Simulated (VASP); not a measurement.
# CaC2 (R-3m) in VASP: further runs

The runs below take CaC2 through single point, relaxation of cell and atoms, with PBEsol.

All numbers are computed with VASP 6.6.1; they aren't measurements. Logs are shortened: lines on timing, memory, paths and dates and some standing lists are left out, and cuts for length are marked.

### 1 The cell of the first run

It takes space group R-3m (No. 166, trigonal). The conventional cell has a = 3.519 Å, b = 3.519 Å, c = 9.636 Å, α = 90.00°, β = 90.00°, γ = 120.00°. Ca (site symmetry -3m) has 12 C at 2.26 to 3.01 Å within 3.1 Å. Within 1.6 Å of C (site symmetry 3m) lie 1 C at 1.23 Å.

### 2 Single point, PBEsol

INCAR reads:

```
SYSTEM = CaC2
ALGO = Normal
EDIFF = 1E-6
ENCUT = 520
GGA = PS
ISIF = 2
ISMEAR = 0
LASPH = .TRUE.
LCHARG = .TRUE.
LELF = .TRUE.
LREAL = .FALSE.
LVHAR = .TRUE.
LWAVE = .FALSE.
NBANDS = 16
NELM = 100
PREC = Accurate
SIGMA = 0.01
```

KPOINTS reads:

```
k-points
0
G
  9 9 9
  0 0 0
```

POSCAR reads:

```
CaC2
1.0
    1.7593758394      1.0157761145      3.2121214030
   -1.7593758394      1.0157761145      3.2121214030
    0.0000000000     -2.0315522290      3.2121214030
Ca C
1 2
Direct
    0.0000000000      0.0000000000      0.0000000000
    0.5637460565      0.5637460565      0.5637460565
    0.4362539435      0.4362539435      0.4362539435
```

Potentials or basis: VASP PAW PBE potentials, release 64 (Ca_sv, C).

Run with:

```bash
cat potpaw_PBE.64/Ca_sv/POTCAR potpaw_PBE.64/C/POTCAR > POTCAR
mpirun -np 1 vasp_std > vasp.out
```

OUTCAR:

```text
SYSTEM = CaC2
   EDIFF = 1E-6
   ENCUT = 520
   GGA = PS
   ISIF = 2
   ISMEAR = 0
   LASPH = .TRUE.
   LREAL = .FALSE.
   NELM = 100
   PREC = Accurate

 ion  position               nearest neighbor table
   1  0.000  0.000  0.000-   2 2.26   2 2.26   3 2.26   3 2.26   2 2.26   3 2.26
   2  0.564  0.564  0.564-   3 1.23   1 2.26   1 2.26   1 2.26
   3  0.436  0.436  0.436-   2 1.23   1 2.26   1 2.26   1 2.26

  LATTYP: Found a trigonal (rhomboedric) cell.
 ALAT       =     3.8006484140
 COS(alpha) =     0.5714200492

  Lattice vectors:

 A1 = (   1.7593758394,   1.0157761145,   3.2121214030)
 A2 = (  -1.7593758394,   1.0157761145,   3.2121214030)
 A3 = (   0.0000000000,  -2.0315522290,   3.2121214030)

Analysis of symmetry for initial positions (statically):
=====================================================================
 Subroutine PRICEL returns:
 Original cell was already a primitive cell.

 Routine SETGRP: Setting up the symmetry group for a
 trigonal (rhombohedral) supercell.

 Subroutine GETGRP returns: Found 12 space group operations
 (whereof 12 operations were pure point group operations)
 out of a pool of 12 trial point group operations.

The static configuration has the point symmetry D_3d.

Analysis of symmetry for dynamics (positions and initial velocities):
=====================================================================
 Subroutine PRICEL returns:
 Original cell was already a primitive cell.

 Routine SETGRP: Setting up the symmetry group for a
 trigonal (rhombohedral) supercell.

 Subroutine GETGRP returns: Found 12 space group operations
 (whereof 12 operations were pure point group operations)
 out of a pool of 12 trial point group operations.

The dynamic configuration has the point symmetry D_3d.

 Subroutine INISYM returns: Found 12 space group operations
 (whereof 12 operations are pure point group operations),
 and found     1 'primitive' translations

----------------------------------------------------------------------------------------

                                     Primitive cell

  volume of cell :      34.4429

  direct lattice vectors                    reciprocal lattice vectors
     1.759375839  1.015776114  3.212121403     0.284191694  0.164078151  0.103773579
    -1.759375839  1.015776114  3.212121403    -0.284191694  0.164078151  0.103773579
     0.000000000 -2.031552229  3.212121403     0.000000000 -0.328156302  0.103773579

  length of vectors
[... 84 lines left out ...]
   EDIFF  = 0.1E-05   stopping-criterion for ELM
   LREAL  =      F    real-space projection
   EDIFFG = 0.1E-04   stopping-criterion for IOM
   NSW    =      0    number of steps for IOM
   IBRION =     -1    ionic relax: 0-MD 1-quasi-New 2-CG
   NFREE  =      0    steps in history (QN), initial steepest desc. (CG)
   ISIF   =      2    stress and relaxation
   ISYM   =      2    0-nonsym 1-usesym 2-fastsym
   POTIM  = 0.5000    time-step for ionic-motion
   TEBEG  =    0.0;   TEEND  =   0.0 temperature during run
   PSTRESS=    0.0 pullay stress
   NELECT =      18.0000    total number of electrons
   NUPDOWN=      -1.0000    fix difference up-down
   EMIN   =  10.00;   EMAX   =-10.00  energy-range for DOS
   EFERMI =   0.00;   METHOD = LEGACY
   ISMEAR =     0;   SIGMA  =   0.01  broadening in eV -4-tet -1-fermi 0-gaus
   EFERMI_NEDOS =   21; number of points for ismear=-14 and -15
   IALGO  =     38    algorithm
   IMIX   =      4    mixing-type and parameters
     AMIX     =   0.40;   BMIX     =  1.00
     AMIX_MAG =   1.60;   BMIX_MAG =  1.00
  volume/ion in A,a.u.               =      11.48        77.48
  Fermi-wavevector in a.u.,A,eV,Ry     =   1.318659  2.491904 23.658636  1.738861
  Thomas-Fermi vector in A             =   2.448613
   LORBIT       =      0    0 simple, 1 ext, 2 COOP (PROOUT), +10 PAW based schemes
   GGA     = PS    functional components
   LHFCALC =     F    Hartree Fock is set to
   AEXX    =    0.0000 exact exchange contribution
   IVDW    =     0    specifies the selected vdW correction
   LEPSILON=     F    determine dielectric tensor
   LRPA    =     F    only Hartree local field effects (RPA)
 non-spin polarized calculation
 Gauss-broadening in eV      SIGMA  =   0.01
  energy-cutoff  :      520.00
  volume of cell :       34.44
 maximum number of plane-waves:       945
   NGX = 15   NGY = 15   NGZ = 15

 number of electron      18.0000002 magnetization

 Free energy of the ion-electron system (eV)
  ---------------------------------------------------
  ext. energy  EPLUGINS =         0.00000000
  ---------------------------------------------------
  free energy    TOTEN  =       -19.48222596 eV

  energy without entropy =      -19.48222596  energy(sigma->0) =      -19.48222596

 E-fermi :   4.7677     XC(G=0): -11.0726

 val. band max:        4.6915711623   @ k =   0.4444   0.4444   0.4444
 cond. band min:       5.5685105111   @ k =   0.0000   0.0000   0.0000
 fundamental gap:      0.8769393488
 Fermi energy:         4.7677294361

 k-point     1 :       0.0000    0.0000    0.0000
  band No.  band energies     occupation
      1     -33.9351      2.00000
      2     -15.2034      2.00000
      3     -14.9965      2.00000
      4     -14.9965      2.00000
      5     -10.1455      2.00000
      6      -0.0063      2.00000
[... 433 lines left out ...]
      3     -15.3131      2.00000
      4     -15.1711      2.00000
      5      -9.6108      2.00000
      6      -0.2927      2.00000
[... 8 lines left out ...]
     15      14.8463      0.00000
     16      15.5297      0.00000

 [... further k-points ...]

------------------------ aborting loop because EDIFF is reached ----------------------------------------

  FORCE on cell =-STRESS in cart. coord.  units (eV):
  Direction    XX          YY          ZZ          XY          YZ          ZX
  --------------------------------------------------------------------------------------
  -------------------------------------------------------------------------------------
  Total        9.2085547      9.2085547      9.3448345      0.0000000      0.0000000     -0.0000000
  in kB      428.3534145    428.3534145    434.6927263      0.0000000      0.0000000     -0.0000000
  external PRESSURE =     430.4665184 kB  Pullay stress =       0.0000000 kB

 VOLUME and BASIS-vectors are now :
 -----------------------------------------------------------------------------
  energy-cutoff  :      520.00
  volume of cell :       34.44
      direct lattice vectors                 reciprocal lattice vectors
     1.759375839  1.015776114  3.212121403     0.284191694  0.164078151  0.103773579
    -1.759375839  1.015776114  3.212121403    -0.284191694  0.164078151  0.103773579
     0.000000000 -2.031552229  3.212121403     0.000000000 -0.328156302  0.103773579

 POSITION                                       TOTAL-FORCE (eV/Angst)
 -----------------------------------------------------------------------------------
      0.00000      0.00000      0.00000         0.000000      0.000000     -0.000000
      0.00000      0.00000      5.43246        -0.000000     -0.000000      0.134954
      0.00000      0.00000      4.20390        -0.000000      0.000000     -0.134954
 -----------------------------------------------------------------------------------
    total drift:                                0.000000      0.000000     -0.000000

  FREE ENERGIE OF THE ION-ELECTRON SYSTEM (eV)
  ---------------------------------------------------
  free  energy   TOTEN  =       -19.4822259553 eV

  energy  without entropy=      -19.4822259553  energy(sigma->0) =      -19.48222596
```

OSZICAR:

```text
N       E                     dE             d eps       ncg     rms          rms(c)
DAV:   1     0.119027542953E+03    0.11903E+03   -0.92911E+03  2728   0.112E+03
DAV:   2    -0.169030927508E+02   -0.13593E+03   -0.13044E+03  3400   0.283E+02
DAV:   3    -0.219001568200E+02   -0.49971E+01   -0.49762E+01  3376   0.540E+01
DAV:   4    -0.221005529622E+02   -0.20040E+00   -0.20028E+00  4104   0.921E+00
DAV:   5    -0.221029343219E+02   -0.23814E-02   -0.23813E-02  3376   0.109E+00    0.901E+00
DAV:   6    -0.197617764808E+02    0.23412E+01   -0.36185E+00  2968   0.139E+01    0.432E+00
DAV:   7    -0.194916592873E+02    0.27012E+00   -0.13460E+00  3648   0.693E+00    0.176E+00
DAV:   8    -0.194867197255E+02    0.49396E-02   -0.16759E-01  3464   0.365E+00    0.411E-01
DAV:   9    -0.194824680347E+02    0.42517E-02   -0.34838E-02  3368   0.149E+00    0.174E-01
DAV:  10    -0.194821672001E+02    0.30083E-03   -0.36519E-03  3248   0.427E-01    0.801E-02
DAV:  11    -0.194822522788E+02   -0.85079E-04   -0.19700E-04  3880   0.119E-01    0.274E-02
DAV:  12    -0.194822250316E+02    0.27247E-04   -0.10008E-04  3496   0.100E-01    0.526E-03
DAV:  13    -0.194822259553E+02   -0.92370E-06   -0.74775E-06  3256   0.219E-02
   1 F= -.19482226E+02 E0= -.19482226E+02  d E =-.100066E-29
```

Wall time 23 s (1 thread of Intel Xeon 6975P-C (Granite Rapids), shared host); peak memory 0.19 GiB.

What came out:

| Quantity | Value |
| --- | --- |
| Free energy | -19.4822 eV |
| Pressure | 43.0 GPa |
| Largest force | 0.135 eV/Å |
| Band gap on the k mesh | 0.88 eV (least direct gap 2.98 eV) |

Forces in eV/Å, atoms in the order of the input:
```
Ca   0.000  0.000  0.000
C    0.000  0.000  0.135
C    0.000  0.000 -0.135
```

Caveat: the cell stands under pressure; the PAW data sets were made with another functional, which shifts forces and pressure a little; an odd mesh through Γ misses points on the zone boundary, where band edges can lie.

### 3 Relaxation of cell and atoms, PBEsol, target pressure 42 GPa, at which the enthalpy is minimised

This run uses another cell than the first one, of 16.44 Å³/atom.

INCAR reads:

```
SYSTEM = CaC2
PREC     = Accurate       ! precision mode
ENCUT    = 600            ! plane-wave cutoff, eV
EDIFF    = 1E-7           ! SCF threshold, eV
ISMEAR   = 0              ! smearing method
SIGMA    = 0.01           ! smearing width, eV
LREAL    = .False.        ! projectors in reciprocal space
LASPH    = .True.         ! aspherical terms in the spheres
NELM     = 100            ! most SCF steps
ALGO     = Normal         ! electronic algorithm
ISIF     = 3              ! what is computed and relaxed
LWAVE    = .False.        ! write WAVECAR
LCHARG   = .False.        ! write CHGCAR
GGA      = PS             ! functional
IBRION   = 2              ! ionic algorithm
NSW      = 80             ! ionic steps
EDIFFG   = -0.001         ! ionic threshold
PSTRESS  = 420.0
```

KPOINTS reads:

```
regular mesh
0
Gamma
  9 9 9
  0 0 0
```

POSCAR reads:

```
CaC2
1.0
    1.9120563044      1.1039262220      3.8949386446
   -1.9120563044      1.1039262220      3.8949386446
    0.0000000000     -2.2078524441      3.8949386446
Ca C
1 2
Direct
    0.0000000000      0.0000000000      0.0000000000
    0.5536105336      0.5536105336      0.5536105336
    0.4463894664      0.4463894664      0.4463894664
```

Potentials or basis: VASP PAW PBE potentials, release 64 (Ca_sv, C).

Run with:

```bash
cat potpaw_PBE.64/Ca_sv/POTCAR potpaw_PBE.64/C/POTCAR > POTCAR
mpirun -np 1 vasp_std > vasp.out
```

OUTCAR:

```text
SYSTEM = CaC2
   PREC = Accurate
   ENCUT = 600
   EDIFF = 1E-7
   ISMEAR = 0
   LREAL = .False.
   LASPH = .True.
   NELM = 100
   ISIF = 3
   GGA = PS
   IBRION = 2
   NSW = 80
   EDIFFG = -0.001
   PSTRESS = 420.0

 ion  position               nearest neighbor table
   1  0.000  0.000  0.000-   2 2.57   3 2.57   2 2.57   2 2.57   3 2.57   3 2.57
   2  0.554  0.554  0.554-   3 1.25   1 2.57   1 2.57   1 2.57
   3  0.446  0.446  0.446-   2 1.25   1 2.57   1 2.57   1 2.57

  LATTYP: Found a trigonal (rhomboedric) cell.
 ALAT       =     4.4771820892
 COS(alpha) =     0.6352277149

  Lattice vectors:

 A1 = (   1.9120563044,   1.1039262220,   3.8949386446)
 A2 = (  -1.9120563044,   1.1039262220,   3.8949386446)
 A3 = (   0.0000000000,  -2.2078524441,   3.8949386446)

Analysis of symmetry for initial positions (statically):
[... 686 lines left out ...]
--------------------------------------- Ionic step       49  -------------------------------------------

 number of electron      18.0000000 magnetization

------------------------ aborting loop because EDIFF is reached ----------------------------------------
[... 73 lines left out ...]
--------------------------------------- Ionic step       51  -------------------------------------------

 number of electron      18.0000000 magnetization

 Free energy of the ion-electron system (eV)
  ---------------------------------------------------
  ext. energy  EPLUGINS =         0.00000000
  ---------------------------------------------------
  free energy    TOTEN  =       -19.54626658 eV

  energy without entropy =      -19.54626658  energy(sigma->0) =      -19.54626658

 E-fermi :   4.7656     XC(G=0): -11.0491

 val. band max:        4.6096434073   @ k =   0.4444   0.4444   0.4444
 cond. band min:       5.5523483708   @ k =   0.0000   0.0000   0.0000
 fundamental gap:      0.9427049635
 Fermi energy:         4.7655671446

 k-point     1 :       0.0000    0.0000    0.0000
  band No.  band energies     occupation
      1     -33.9804      2.00000
      2     -15.2540      2.00000
      3     -15.0392      2.00000
      4     -15.0392      2.00000
      5     -10.1638      2.00000
      6      -0.0455      2.00000
      7       1.8468      2.00000
      8       2.5581      2.00000
      9       2.5581      2.00000
     10       5.5523      0.00000
     11       5.5523      0.00000
     12       8.2340      0.00000
     13       9.4436      0.00000
[... 402 lines left out ...]
  energy  without entropy=      -19.5462665820  energy(sigma->0) =      -19.54626658

  enthalpy is  TOTEN    =       -10.4739063354 eV   P V=        9.0723602466

 reached required accuracy - stopping structural energy minimisation
```

OSZICAR:

```text
N       E                     dE             d eps       ncg     rms          rms(c)
DAV:   1     0.130730746288E+03    0.13073E+03   -0.96482E+03  2210   0.145E+03
DAV:   2    -0.150801631024E+02   -0.14581E+03   -0.14104E+03  2603   0.323E+02
DAV:   3    -0.232167606370E+02   -0.81366E+01   -0.81001E+01  2966   0.737E+01
[... 432 lines left out ...]
DAV:   1    -0.195463756332E+02    0.41103E-04   -0.72503E-06  2220   0.277E-02    0.179E-03
DAV:   2    -0.195463755902E+02    0.43000E-07   -0.10592E-07  2095   0.372E-03
  50 F= -.10473906E+02 E0= -.10473906E+02  d E =-.193812E-05
       N       E                     dE             d eps       ncg     rms          rms(c)
DAV:   1    -0.195462665910E+02    0.10904E-03   -0.12713E-06  2225   0.120E-02    0.691E-04
DAV:   2    -0.195462665820E+02    0.89760E-08   -0.50849E-08  1165   0.275E-03
  51 F= -.10473906E+02 E0= -.10473906E+02  d E =-.205947E-07
```

It took 14 min on 1 thread of Intel Xeon 6975P-C (Granite Rapids), shared host; peak memory 0.26 GiB.

What came out:

```
Free energy                                                : -19.5463 eV
Relaxed volume                                             : 11.54 Å³/atom
Relaxed cell                                               : a = 3.817 Å, b = 3.817 Å, c = 3.817 Å, α = 54.84°, β = 54.84°, γ = 54.84°
Space group after relaxing (to 0.1 Å)                      : R-3m (No. 166)
Energy change on relaxing (the run minimises the enthalpy) : +501.5 meV/atom
Ionic steps                                                : 51
Pressure after relaxing                                    : 42.0 GPa
Band gap on the k mesh                                     : 0.94 eV (least direct gap 2.99 eV)
```

The path:
| step | energy change (eV) | largest force (eV/Å) | pressure (GPa) | volume (Å³) |
| --- | --- | --- | --- | --- |
| 1 | 0.0000 | 0.1242 | 0.31 | 49.33 |
| 3 | 0.9717 | 8.6734 | 35.59 | 38.72 |
| 5 | 1.2024 | 0.1507 | 36.93 | 35.89 |
| 7 | 1.2416 | 0.6168 | 37.12 | 35.73 |
| 9 | 1.4281 | 0.0613 | 42.13 | 34.97 |
| 11 | 1.4083 | 0.2797 | 42.16 | 35.05 |
| 13 | 1.3651 | 0.1178 | 40.96 | 35.20 |
| 15 | 1.3309 | 0.0098 | 39.99 | 35.33 |
| 17 | 1.3357 | 0.1869 | 40.31 | 35.30 |
| 19 | 1.3781 | 1.1966 | 41.91 | 35.13 |
| 21 | 1.3589 | 0.7739 | 41.25 | 35.20 |
| 23 | 1.3706 | 0.5120 | 40.96 | 35.14 |
| 25 | 1.4386 | 0.2937 | 40.05 | 34.87 |
| 27 | 1.4298 | 0.0470 | 40.55 | 34.90 |
| 29 | 1.5394 | 0.4018 | 43.05 | 34.48 |
| 31 | 1.5049 | 0.0327 | 41.96 | 34.61 |
| 33 | 1.5084 | 0.0037 | 41.97 | 34.59 |
| 35 | 1.5076 | 0.0006 | 41.97 | 34.60 |
| 37 | 1.5043 | 0.0115 | 41.92 | 34.61 |
| 39 | 1.5041 | 0.0066 | 41.93 | 34.61 |
| 41 | 1.5033 | 0.0159 | 41.98 | 34.61 |
| 43 | 1.5037 | 0.0056 | 41.97 | 34.61 |
| 45 | 1.5046 | 0.0039 | 42.00 | 34.61 |
| 47 | 1.5043 | 0.0002 | 41.98 | 34.61 |
| 49 | 1.5044 | 0.0016 | 41.99 | 34.61 |
| 51 | 1.5046 | 0.0001 | 42.00 | 34.61 |

Final structure:
```xyz
3
Lattice="1.7579 1.0149 3.2330 -1.7579 1.0149 3.2330 0.0000 -2.0298 3.2330" Properties=species:S:1:pos:R:3 pbc="T T T"
Ca    0.0000    0.0000    0.0000
C     0.0000    0.0000    5.4646
C     0.0000    0.0000    4.2346
```

Levels at points of the mesh, in eV from the valence-band top:
| k point | band 7 | band 8 | band 9 | band 10 | band 11 | band 12 |
| --- | --- | --- | --- | --- | --- | --- |
| (0.00, 0.00, 0.00) | -2.76 | -2.05 | -2.05 | 0.94 | 0.94 | 3.62 |

Caveat: the cell is relaxed towards a set pressure, so the run minimises the enthalpy, not the energy; the volume moved by over 15 % at a fixed basis, so the end points are rough; the PAW data sets were made with another functional, which shifts forces and pressure a little; an odd mesh through Γ misses points on the zone boundary, where band edges can lie.
